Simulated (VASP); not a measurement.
# La3Se4 (I-43d) in VASP: further runs

Runs on La3Se4. Level: r2SCAN. Tasks: single point.

All numbers are computed with VASP 6.6.1; they aren't measurements. Logs are shortened: lines on timing, memory, paths and dates and some standing lists are left out, and cuts for length are marked.

### 1 The cell of the first run

It takes space group I-43d (No. 220, cubic). Conventional cell: a = 9.287 Å, b = 9.287 Å, c = 9.287 Å, α = 90.00°, β = 90.00°, γ = 90.00°. Within 4.1 Å of La (site symmetry -4) lie 8 Se at 3.11 to 3.33 Å. Se (site symmetry 3) has 6 La at 3.11 to 3.33 Å and 5 Se at 3.56 to 4.02 Å within 4.1 Å.

### 2 Single point, r2SCAN

The input, POSCAR:

```
La3Se4
1.0
   -4.6433045500      4.6433045500      4.6433045500
    4.6433045500     -4.6433045500      4.6433045500
    4.6433045500      4.6433045500     -4.6433045500
La Se
6 8
Direct
    0.2500000000      0.6250000000      0.3750000000
    0.3750000000      0.2500000000      0.6250000000
    0.7500000000      0.8750000000      0.1250000000
    0.1250000000      0.7500000000      0.8750000000
    0.6250000000      0.3750000000      0.2500000000
    0.8750000000      0.1250000000      0.7500000000
    0.1446947239      0.1446947239      0.1446947239
    0.8553052761      0.5000000000      0.0000000000
    0.5000000000      0.0000000000      0.3553052761
    0.0000000000      0.8553052761      0.5000000000
    0.3553052761      0.5000000000      0.0000000000
    0.6446947239      0.6446947239      0.6446947239
    0.0000000000      0.3553052761      0.5000000000
    0.5000000000      0.0000000000      0.8553052761
```

The input, INCAR.step1:

```
  PREC = Accurate
  ENCUT = 520
  ISMEAR = -1
  SIGMA = 0.1
  LREAL = F
  LASPH = T
  NELM = 60
  NBANDS = 70
  GGA = PE
  ALGO = Normal
  EDIFF = 1E-4
  LWAVE = T
  LCHARG = F
```

The input, INCAR.step2:

```
  PREC = Accurate
  ENCUT = 520
  EDIFF = 1E-6
  ISMEAR = -1
  SIGMA = 0.1
  LREAL = F
  LASPH = T
  NELM = 60
  ALGO = Normal
  ISIF = 2
  LWAVE = F
  LCHARG = T
  METAGGA = R2SCAN
  LMIXTAU = T
  LELF = T
  LVHAR = T
  NBANDS = 70
  ISTART = 1
```

The input, KPOINTS:

```
regular mesh
0
Gamma
  5 5 5
```

Potentials or basis: VASP PAW PBE potentials, release 64 (La, Se).

The run is started by

```console
cat potpaw_PBE.64/La/POTCAR potpaw_PBE.64/Se/POTCAR > POTCAR
cp INCAR.step1 INCAR
mpirun -np 1 vasp_std > vasp.out
cp INCAR.step2 INCAR
mpirun -np 1 vasp_std > vasp.out
```

OUTCAR:

```text
PREC = Accurate
   ENCUT = 520
   EDIFF = 1E-6
   ISMEAR = -1
   LREAL = F
   LASPH = T
   NELM = 60
   ISIF = 2
   METAGGA = R2SCAN
   ISTART = 1

 ion  position               nearest neighbor table
   1  0.250  0.625  0.375-   8 3.11  13 3.11  12 3.11   9 3.11
   2  0.375  0.250  0.625-  10 3.11  12 3.11  11 3.11   9 3.11
   3  0.750  0.875  0.125-   7 3.11  11 3.11  10 3.11  14 3.11
   4  0.125  0.750  0.875-   8 3.11  13 3.11   7 3.11  14 3.11
   5  0.625  0.375  0.250-  11 3.11  12 3.11  13 3.11  14 3.11
   6  0.875  0.125  0.750-   7 3.11   8 3.11   9 3.11  10 3.11
   7  0.145  0.145  0.145-   3 3.11   4 3.11   6 3.11
   8  0.855  0.500  0.000-   1 3.11   4 3.11   6 3.11
   9  0.500  0.000  0.355-   1 3.11   2 3.11   6 3.11
  10  0.000  0.855  0.500-   2 3.11   3 3.11   6 3.11
  11  0.355  0.500  0.000-   3 3.11   2 3.11   5 3.11
  12  0.645  0.645  0.645-   2 3.11   1 3.11   5 3.11
  13  0.000  0.355  0.500-   1 3.11   4 3.11   5 3.11
  14  0.500  0.000  0.855-   3 3.11   4 3.11   5 3.11

  LATTYP: Found a body centered cubic cell.
 ALAT       =     9.2866091000

  Lattice vectors:

 A1 = (  -4.6433045500,   4.6433045500,   4.6433045500)
 A2 = (   4.6433045500,  -4.6433045500,   4.6433045500)
 A3 = (   4.6433045500,   4.6433045500,  -4.6433045500)

Analysis of symmetry for initial positions (statically):
=====================================================================
 Subroutine PRICEL returns:
 Original cell was already a primitive cell.

 Routine SETGRP: Setting up the symmetry group for a
 body centered cubic supercell.

 Subroutine GETGRP returns: Found 24 space group operations
 (whereof  3 operations were pure point group operations)
 out of a pool of 48 trial point group operations.

The static configuration has the point symmetry C_3 .
 The point group associated with its full space group is T_d .

Analysis of symmetry for dynamics (positions and initial velocities):
=====================================================================
 Subroutine PRICEL returns:
 Original cell was already a primitive cell.

 Routine SETGRP: Setting up the symmetry group for a
 body centered cubic supercell.

 Subroutine GETGRP returns: Found 24 space group operations
 (whereof  3 operations were pure point group operations)
 out of a pool of 48 trial point group operations.

The dynamic configuration has the point symmetry C_3 .
 The point group associated with its full space group is T_d .

 Subroutine INISYM returns: Found 24 space group operations
 (whereof  3 operations are pure point group operations),
 and found     1 'primitive' translations

----------------------------------------------------------------------------------------

                                     Primitive cell

  volume of cell :     400.4437

  direct lattice vectors                    reciprocal lattice vectors
    -4.643304550  4.643304550  4.643304550     0.000000000  0.107681931  0.107681931
     4.643304550 -4.643304550  4.643304550     0.107681931  0.000000000  0.107681931
     4.643304550  4.643304550 -4.643304550     0.107681931  0.107681931  0.000000000

  length of vectors
     8.042439396  8.042439396  8.042439396     0.152285247  0.152285247  0.152285247

  position of ions in fractional coordinates (direct lattice)
     0.250000000  0.625000000  0.375000000
     0.375000000  0.250000000  0.625000000
     0.750000000  0.875000000  0.125000000
     0.125000000  0.750000000  0.875000000
     0.625000000  0.375000000  0.250000000
     0.875000000  0.125000000  0.750000000
     0.144694724  0.144694724  0.144694724
     0.855305276  0.500000000  0.000000000
     0.500000000  0.000000000  0.355305276
     0.000000000  0.855305276  0.500000000
     0.355305276  0.500000000  0.000000000
     0.644694724  0.644694724  0.644694724
     0.000000000  0.355305276  0.500000000
     0.500000000  0.000000000  0.855305276

  ion indices of the primitive-cell ions
   primitive index   ion index
                 1           1
                 2           2
                 3           3
                 4           4
                 5           5
                 6           6
                 7           7
                 8           8
                 9           9
                10          10
                11          11
                12          12
                13          13
                14          14

----------------------------------------------------------------------------------------

 KPOINTS: regular mesh

Automatic generation of k-mesh.
 Grid dimensions read from file:
 generate k-points for:    5    5    5

 Generating k-lattice:

  Cartesian coordinates                     Fractional coordinates (reciprocal lattice)
     0.000000000  0.021536386  0.021536386     0.200000000  0.000000000  0.000000000
     0.021536386  0.000000000  0.021536386     0.000000000  0.200000000  0.000000000
     0.021536386  0.021536386  0.000000000     0.000000000  0.000000000  0.200000000

  Length of vectors
     0.030457049  0.030457049  0.030457049

  Shift w.r.t. Gamma in fractional coordinates (k-lattice)
     0.000000000  0.000000000  0.000000000

 Subroutine IBZKPT returns following result:
 ===========================================

 Found     10 irreducible k-points:

 Following reciprocal coordinates:
            Coordinates               Weight
  0.000000  0.000000  0.000000      1.000000
  0.200000  0.000000  0.000000     12.000000
  0.400000  0.000000  0.000000     12.000000
  0.200000  0.200000  0.000000     24.000000
  0.400000  0.200000  0.000000     24.000000
  0.200000  0.200000  0.200000      8.000000
 -0.200000  0.200000  0.200000      6.000000
 -0.400000  0.400000  0.200000     24.000000
 -0.400000 -0.400000  0.200000      8.000000
 -0.400000  0.400000  0.400000      6.000000
   k-points           NKPTS =     10   k-points in BZ     NKDIM =     10   number of bands    NBANDS=     70
   number of dos      NEDOS =    301   number of ions     NIONS =     14
   total plane-waves  NPLWV = 216000
   dimension x,y,z NGX =    60 NGY =   60 NGZ =   60
   dimension x,y,z NGXF=   120 NGYF=  120 NGZF=  120
   ions per type =               6   8
   NGX,Y,Z   is equivalent  to a cutoff of  12.40, 12.40, 12.40 a.u.
   NGXF,Y,Z  is equivalent  to a cutoff of  24.81, 24.81, 24.81 a.u.
 SYSTEM =  unknown system
   PREC   = accura    normal or accurate (medium, high low for compatibility)
   ISTART =      1    job   : 0-new  1-cont  2-samecut
   ICHARG =      0    charge: 1-file 2-atom 10-const
   ISPIN  =      1    spin polarized calculation?
   LNONCOLLINEAR =      F non collinear calculations
   LSORBIT =      F    spin-orbit coupling
   LASPH  =      T    aspherical Exc in radial PAW
   ENCUT  =  520.0 eV  38.22 Ry    6.18 a.u.  14.95 14.95 14.95*2*pi/ulx,y,z
   NELM   =     60;   NELMIN=  2; NELMDL=  0     # of ELM steps
   EDIFF  = 0.1E-05   stopping-criterion for ELM
   LREAL  =      F    real-space projection
   EDIFFG = 0.1E-04   stopping-criterion for IOM
   NSW    =      0    number of steps for IOM
   IBRION =     -1    ionic relax: 0-MD 1-quasi-New 2-CG
   NFREE  =      0    steps in history (QN), initial steepest desc. (CG)
   ISIF   =      2    stress and relaxation
   ISYM   =      2    0-nonsym 1-usesym 2-fastsym
   POTIM  = 0.5000    time-step for ionic-motion
   TEBEG  =    0.0;   TEEND  =   0.0 temperature during run
   PSTRESS=    0.0 pullay stress
   NELECT =     114.0000    total number of electrons
   NUPDOWN=      -1.0000    fix difference up-down
   EMIN   =  10.00;   EMAX   =-10.00  energy-range for DOS
   EFERMI =   0.00;   METHOD = LEGACY
   ISMEAR =    -1;   SIGMA  =   0.10  broadening in eV -4-tet -1-fermi 0-gaus
   EFERMI_NEDOS =   21; number of points for ismear=-14 and -15
   IALGO  =     38    algorithm
   IMIX   =      4    mixing-type and parameters
     AMIX     =   0.40;   BMIX     =  1.00
     AMIX_MAG =   1.60;   BMIX_MAG =  1.00
  volume/ion in A,a.u.               =      28.60       193.02
  Fermi-wavevector in a.u.,A,eV,Ry     =   1.076951  2.035142 15.780356  1.159823
  Thomas-Fermi vector in A             =   2.212849
   LORBIT       =      0    0 simple, 1 ext, 2 COOP (PROOUT), +10 PAW based schemes
   METAGGA = R2SCAN    functional components
   LHFCALC =     F    Hartree Fock is set to
   AEXX    =    0.0000 exact exchange contribution
   IVDW    =     0    specifies the selected vdW correction
   LEPSILON=     F    determine dielectric tensor
   LRPA    =     F    only Hartree local field effects (RPA)
 non-spin polarized calculation
  energy-cutoff  :      520.00
  volume of cell :      400.44
 maximum number of plane-waves:     10833
   NGX = 29   NGY = 29   NGZ = 29

 number of electron     114.0000003 magnetization

 Free energy of the ion-electron system (eV)
  ---------------------------------------------------
  ext. energy  EPLUGINS =         0.00000000
  ---------------------------------------------------
  free energy    TOTEN  =      -325.20619980 eV

  energy without entropy =     -324.85685242  energy(sigma->0) =     -325.03152611

 E-fermi :   7.5633     XC(G=0): -10.0846

 val. band max:        7.5586900263   @ k =   0.4000   0.0000   0.0000
 cond. band min:       7.5981238679   @ k =   0.2000   0.2000   0.0000
 fundamental gap:      0.0394338416
 Fermi energy:         7.5633223572

 k-point     1 :       0.0000    0.0000    0.0000
  band No.  band energies     occupation
      1     -27.7394      2.00000
      2     -27.7108      2.00000
      3     -27.7108      2.00000
      4     -27.7108      2.00000
      5     -27.7012      2.00000
      6     -27.7012      2.00000
[... 61 lines left out ...]
     68       8.5508      0.00010
     69       8.5932      0.00007

 k-point     2 :       0.2000    0.0000    0.0000
  band No.  band energies     occupation
      1     -27.7363      2.00000
      2     -27.7126      2.00000
      3     -27.7112      2.00000
      4     -27.7111      2.00000
      5     -27.7019      2.00000
      6     -27.7012      2.00000
[... 61 lines left out ...]
     68       8.5387      0.00012
     69       8.5568      0.00010

 k-point     3 :       0.4000    0.0000    0.0000
  band No.  band energies     occupation
      1     -27.7283      2.00000
      2     -27.7190      2.00000
      3     -27.7117      2.00000
      4     -27.7116      2.00000
      5     -27.7021      2.00000
      6     -27.7015      2.00000
[... 493 lines left out ...]
     68       8.4912      0.00019
     69       8.5734      0.00008

 k-point    10 :      -0.4000    0.4000    0.4000
  band No.  band energies     occupation
      1     -27.7195      2.00000
      2     -27.7138      2.00000
      3     -27.7122      2.00000
      4     -27.7122      2.00000
      5     -27.7099      2.00000
      6     -27.7067      2.00000
[... 61 lines left out ...]
     68       8.5140      0.00015
     69       8.5140      0.00015
 [bands above 69 left out]

------------------------ aborting loop because EDIFF is reached ----------------------------------------

  FORCE on cell =-STRESS in cart. coord.  units (eV):
  Direction    XX          YY          ZZ          XY          YZ          ZX
  --------------------------------------------------------------------------------------
  -------------------------------------------------------------------------------------
  Total       -8.7896462     -8.7896462     -8.7896462      0.0000000      0.0000000      0.0000000
  in kB      -35.1674174    -35.1674174    -35.1674174      0.0000000      0.0000000      0.0000000
  external PRESSURE =     -35.1674174 kB  Pullay stress =       0.0000000 kB

 VOLUME and BASIS-vectors are now :
 -----------------------------------------------------------------------------
  energy-cutoff  :      520.00
  volume of cell :      400.44
      direct lattice vectors                 reciprocal lattice vectors
    -4.643304550  4.643304550  4.643304550     0.000000000  0.107681931  0.107681931
     4.643304550 -4.643304550  4.643304550     0.107681931  0.000000000  0.107681931
     4.643304550  4.643304550 -4.643304550     0.107681931  0.107681931  0.000000000

 POSITION                                       TOTAL-FORCE (eV/Angst)
 -----------------------------------------------------------------------------------
      3.48248      0.00000      2.32165        -0.000000     -0.000000      0.000000
      2.32165      3.48248      0.00000        -0.000000     -0.000000      0.000000
      1.16083     -0.00000      6.96496        -0.000000     -0.000000      0.000000
      6.96496      1.16083      0.00000        -0.000000     -0.000000      0.000000
      0.00000      2.32165      3.48248        -0.000000     -0.000000      0.000000
     -0.00000      6.96496      1.16083        -0.000000     -0.000000      0.000000
      0.67186      0.67186      0.67186        -0.003749     -0.003749     -0.003749
     -1.64979      1.64979      6.29310        -0.003749      0.003749      0.003749
     -0.67186      3.97144      0.67186         0.003749      0.003749     -0.003749
      6.29310     -1.64979      1.64979         0.003749     -0.003749      0.003749
      0.67186     -0.67186      3.97144        -0.003749      0.003749      0.003749
      2.99351      2.99351      2.99351        -0.003749     -0.003749     -0.003749
      3.97144      0.67186     -0.67186         0.003749     -0.003749      0.003749
      1.64979      6.29310     -1.64979         0.003749      0.003749     -0.003749
 -----------------------------------------------------------------------------------
    total drift:                               -0.000000     -0.000000      0.000000

  FREE ENERGIE OF THE ION-ELECTRON SYSTEM (eV)
  ---------------------------------------------------
  free  energy   TOTEN  =      -325.2061997988 eV

  energy  without entropy=     -324.8568524193  energy(sigma->0) =     -325.03152611
```

It took 58 min on 1 thread of Intel Xeon 8259CL, shared host; peak memory 0.66 GiB.

Results:

| Item | Value |
| --- | --- |
| Free energy | -325.2062 eV |
| Pressure | -3.5 GPa |
| Largest force | 0.006 eV/Å |
| Band gap on the k mesh | zero (bands 57 and 58 overlap by 0.65 eV) |

Forces on the atoms (eV/Å):
```
La   0.000  0.000  0.000
La   0.000  0.000  0.000
La   0.000  0.000  0.000
La   0.000  0.000  0.000
La   0.000  0.000  0.000
La   0.000  0.000  0.000
Se  -0.004 -0.004 -0.004
Se  -0.004  0.004  0.004
Se   0.004  0.004 -0.004
Se   0.004 -0.004  0.004
Se  -0.004  0.004  0.004
Se  -0.004 -0.004 -0.004
Se   0.004 -0.004  0.004
Se   0.004  0.004 -0.004
```

Levels at points of the mesh, in eV from the Fermi level:
| k point | band 54 | band 55 | band 56 | band 57 | band 58 | band 59 |
| --- | --- | --- | --- | --- | --- | --- |
| (0.00, 0.00, 0.00) | -2.56 | -2.56 | -2.56 | -0.37 | -0.37 | -0.14 |

Caveat: the cell stands under tension; the PAW data sets were made with another functional, which shifts forces and pressure a little; spin-orbit coupling is left out, which moves the levels of the heavy elements.

(Continued in part 2 of 2.)

The gap in the log of VASP goes by the Fermi energy; the results here count the filled bands.